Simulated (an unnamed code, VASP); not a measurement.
# TiSe2 in two plane-wave programs, part 2 of 2

Wanted: the spread between two codes on one cell, functional and k mesh. Of the first pair: The structure shown is the start of the unnamed-code relaxation below; VASP solves that cell, so the two are compared at the walk's first step.

VASP 6.6.1 and the unnamed code.

So far: Starting point; the unnamed code: relaxation, PBE; VASP: single point, PBE, start cell, pair 1.

## Step 3: VASP: single point, PBE, start cell, pair 1 (continued)

Level of this step: PBE, no spin polarisation; plane waves and PAW (Se, Ti_sv) (VASP).

Numbers of over 12 decimals in the logs are rounded to 6 here.

Parts of OUTCAR (step 3):

```text
ion  position               nearest neighbor table
   1  0.333  0.333  0.366-   3 2.60   3 2.60   3 2.60
   2  0.666  0.666  0.265-   3 2.60   3 2.60   3 2.61
   3  0.000  0.000  0.315-   1 2.60   2 2.60   2 2.60   1 2.60   1 2.60   2 2.61

  LATTYP: Found a base centered orthorhombic cell.
 ALAT       =     3.6742623069
 B/A-ratio  =     1.7321391777
 C/A-ratio  =     8.1157812125

 Subroutine GETGRP returns: Found  2 space group operations
 (whereof  2 operations were pure point group operations)

The static configuration has the point symmetry C_1h.

 Found     21 irreducible k-points:

   k-points           NKPTS =     21   k-points in BZ     NKDIM =     21   number of bands    NBANDS=     18

   dimension x,y,z NGX =    24 NGY =   24 NGZ =  196
   dimension x,y,z NGXF=    48 NGYF=   48 NGZF=  392

   ENCUT  =  400.0 eV  29.40 Ry    5.42 a.u.   5.99  5.99 48.63*2*pi/ulx,y,z

   NELECT =      24.0000    total number of electrons

 k-points in reciprocal lattice and weights: Automatic mesh
   0.00000000  0.00000000  0.00000000       0.016
   0.12500000  0.00000000  0.00000000       0.062
   0.25000000  0.00000000  0.00000000       0.062
   0.37500000  0.00000000  0.00000000       0.062
   0.50000000  0.00000000  0.00000000       0.031
   0.12500000  0.12500000  0.00000000       0.031
   0.25000000  0.12500000  0.00000000       0.062
   0.37500000  0.12500000  0.00000000       0.062
   0.50000000  0.12500000  0.00000000       0.062
[...]
-0.37500000  0.37500000  0.00000000       0.031
   0.50000000  0.50000000  0.00000000       0.016

 dipolmoment           0.000000      0.000000     -0.000406 electrons x Angstroem

 average (electrostatic) potential at core
       1 -61.4168       2 -61.4127       3 -85.5594

 E-fermi :  -3.5093

 k-point     1 :       0.0000    0.0000    0.0000
  band No.  band energies     occupation
    ...
      6     -15.9577      2.00000
      7      -7.6920      2.00000
      8      -5.9191      2.00000
      9      -5.9190      2.00000
     10      -4.6494      2.00000
     11      -3.3791      0.13769
     12      -3.3789      0.13702
     13      -3.2290      0.00732
     14      -3.2290      0.00731
     15      -2.6942      0.00000
    ...

 k-point     2 :       0.1250    0.0000    0.0000
  band No.  band energies     occupation
    ...
      8      -6.3466      2.00000
      9      -5.8751      2.00000
     10      -4.6177      2.00000
     11      -4.3430      2.00000
     12      -4.0348      1.99995
     13      -3.0933      0.00049
     14      -2.6522      0.00000
     15      -2.3818      0.00000
     16      -0.9431      0.00000
     17      -0.4594      0.00000
    ...

 k-point     3 :       0.2500    0.0000    0.0000
  band No.  band energies     occupation
    ...
      8      -6.9570      2.00000
      9      -6.1046      2.00000
     10      -5.8063      2.00000
     11      -4.5824      2.00000
     12      -4.3747      2.00000
     13      -3.2606      0.01373
     14      -2.3761      0.00000
     15      -2.1774      0.00000
     16      -1.2018      0.00000
     17      -0.5765      0.00000
    ...

  Total       -2.1276938     -2.1261680     -0.3331095     -0.0013210     -0.0017599     -0.0030484
  in kB       -9.7774614     -9.7704499     -1.5307490     -0.0060704     -0.0080872     -0.0140082
  external PRESSURE =      -7.0262201 kB  Pullay stress =       0.0000000 kB

  energy-cutoff  :      400.00
  volume of cell :      348.65
      direct lattice vectors                 reciprocal lattice vectors
     3.674403000  0.000000000  0.000000000     0.272153055 -0.157143673  0.000000000
     1.837342000  3.182045000  0.000000000     0.000000000  0.314263312  0.000000000
     0.000000000  0.000000000 29.819509000     0.000000000  0.000000000  0.033535093

 POSITION                                       TOTAL-FORCE (eV/Angst)
 -----------------------------------------------------------------------------------
      1.83423      1.05894     10.90741         0.002038      0.001177     -0.073794
      3.67105      2.11937      7.89765         0.004084      0.002358      0.090624
      0.00000      0.00000      9.40424        -0.006122     -0.003534     -0.016830
 -----------------------------------------------------------------------------------
    total drift:                               -0.000146     -0.000084     -0.000839

  FREE ENERGIE OF THE ION-ELECTRON SYSTEM (eV)
  ---------------------------------------------------
  free  energy   TOTEN  =       -18.1257460081 eV

  energy  without entropy=      -18.1178105809  energy(sigma->0) =      -18.12177829

 vacuum level on the upper side and lower side of the slab         1.907         1.913

 total charge
# of ion       s       p       d       tot
------------------------------------------
    1        1.469   2.347   0.027   3.843
    2        1.469   2.346   0.027   3.841
    3        2.172   6.141   1.760  10.074
--------------------------------------------------
tot          5.110  10.835   1.813  17.758

[... 3 further parts left out ...]
```

This run has no spin polarisation, so a moment on Ti, if there is one, isn't seen.

## Step 4: Differences

Known differences besides the potentials themselves: the unnamed code cuts the interaction across the vacuum, VASP repeats the sheet with a dipole correction (LDIPOL); the data sets hold 44 valence electrons in the unnamed code (on its default PAW (the set named soft_2) files) and 24 in VASP; the cutoff is 420 eV in the unnamed code and 400 eV in VASP. Total energies have different zeros and are not compared.

Forces (eV/Å; atoms numbered as in POSCAR):

| atom | unnamed code x, y, z | VASP x, y, z |
| --- | --- | --- |
| Se1 | 0.002, 0.001, -0.093 | 0.002, 0.001, -0.074 |
| Se2 | 0.004, 0.002, 0.109 | 0.004, 0.002, 0.091 |
| Ti3 | -0.006, -0.003, -0.016 | -0.006, -0.004, -0.017 |

The forces differ by 9.0 meV/Å r.m.s., which is 22.9 % of the r.m.s. force of 0.039 eV/Å (both taken over all components). Where the cell holds vacuum, a pressure given here is an average over it and none of the material.

## Step 5: unnamed code: relaxation, PBE

This run makes the geometry at which the two programs are then compared.

The structure compared here is the end of the unnamed-code relaxation.

This is the run of step 2 again, met here at its other cell.

## Step 6: VASP: single point, PBE, relaxed cell, pair 2

The same cell, functional, mesh and smearing now go to VASP, with its own data sets.

Contents of INCAR:

```
SYSTEM = TiSe2
PREC = Accurate
ENCUT = 400
EDIFF = 1E-06
NELM = 120
ISMEAR = -1
SIGMA = 0.05
LREAL = .FALSE.
ALGO = Normal
GGA = PE
NBANDS = 18
LASPH = .TRUE.
LORBIT = 11
LWAVE = .FALSE.
LCHARG = .FALSE.
ISIF = 2
LDIPOL = .TRUE.
IDIPOL = 3
DIPOL = 0.5 0.5 0.315
LVHAR = .TRUE.
GGA_COMPAT = .FALSE.
NELMDL = -8
```

Contents of POSCAR:

```
TiSe2
1.0
    3.5397032690     -0.0000887411      0.0000000000
    1.7699098497      3.0654393428      0.0000000000
    0.0000000000      0.0000000000     29.8195090557
Se Ti
2 1
Direct
    0.3329529244      0.3329529244      0.3672629222
    0.6662862578      0.6662862578      0.2634053319
    0.9996195911      0.9996195911      0.3153341271
```

Contents of KPOINTS:

```
Automatic mesh
0
Gamma
8 8 1
0 0 0
```

PAW data sets: Se and Ti_sv (PBE family, release 64).

Run with:

```
$ mpirun -np 1 vasp_std
```

Log:

```text
[... set-up lines as in an earlier step ...]
 entering main loop
       N       E                     dE             d eps       ncg     rms          rms(c)
DAV:   1     0.152824571493E+03    0.15282E+03   -0.94170E+03   448   0.808E+02
DAV:   2     0.138929131255E+01   -0.15144E+03   -0.14788E+03   488   0.223E+02
DAV:   3    -0.204258296612E+02   -0.21815E+02   -0.21755E+02   628   0.781E+01
DAV:   4    -0.213350983257E+02   -0.90927E+00   -0.90736E+00   500   0.149E+01
[...]
DAV:  23    -0.181998022641E+02   -0.29857E-05   -0.15846E-07   320   0.174E-03    0.113E-03
DAV:  24    -0.181998157671E+02   -0.13503E-04   -0.79356E-07   300   0.314E-03    0.893E-04
DAV:  25    -0.181998166569E+02   -0.88982E-06   -0.38737E-08   296   0.133E-03
   1 F= -.18199817E+02 E0= -.18196313E+02  d E =-.700699E-02
```

From OUTCAR (step 6):

```text
  Total       -0.0374843     -0.0374846     -0.0311939      0.0000002     -0.0000000     -0.0000000
  in kB       -0.1856067     -0.1856080     -0.1544592      0.0000011     -0.0000000     -0.0000000
  external PRESSURE =      -0.1752246 kB  Pullay stress =       0.0000000 kB

 POSITION                                       TOTAL-FORCE (eV/Angst)
 -----------------------------------------------------------------------------------
      1.76785      1.02062     10.95160        -0.000000      0.000000      0.019826
      3.53772      2.04240      7.85462        -0.000000     -0.000000     -0.019826
      5.30759      3.06418      9.40311         0.000000     -0.000000      0.000000
 -----------------------------------------------------------------------------------
    total drift:                               -0.000000     -0.000000      0.000233

  FREE ENERGIE OF THE ION-ELECTRON SYSTEM (eV)
  ---------------------------------------------------
  free  energy   TOTEN  =       -18.1998166569 eV

  energy  without entropy=      -18.1928096719  energy(sigma->0) =      -18.19631316

[... 3 further parts left out ...]
[key lines of the parts left out:]
E-fermi :  -3.3493
```

## Step 7: Differences

What differs besides the data sets and the points named for the pairs above, as far as they apply: the data sets hold 44 valence electrons in the unnamed code (on its default PAW (the set named soft_2) files) and 24 in VASP. Total energies have different zeros and are not compared.

The largest component of a force difference here is 23 meV/Å. Where the cell holds vacuum, a pressure given here is an average over it and none of the material.

## Step 8: Summary of results

- r.m.s. force difference (single point, PBE, start cell, pair 1): 9.0 meV/Å
- r.m.s. force difference (single point, PBE, relaxed cell, pair 2): 11 meV/Å

**Reading.** The r.m.s. force difference is 11 meV/Å (single point, PBE, relaxed cell, pair 2), within the 12 meV/Å picked in this series as the mark of a large difference. The data sets hold unlike numbers of valence electrons (44 in the unnamed code and 24 in VASP), so part of the differences may come from the potentials. How closely two codes agree says nothing of how well the functional describes the real material.

[Lines on the potential files, build, host, timing and source positions are cut from VASP's logs without a mark.]

[Logs are printed without paths, hosts, clocks, repeated set-up lines and the standing remarks that a program may print on its own settings, such as how far it seeks lower states.]

[Hosts, paths, dates, database ids (printed as entryN), source tags and the programs' standing remarks are cut or masked in the printed files.]

[VASP runs that did not converge can be left out without a line of their own.]
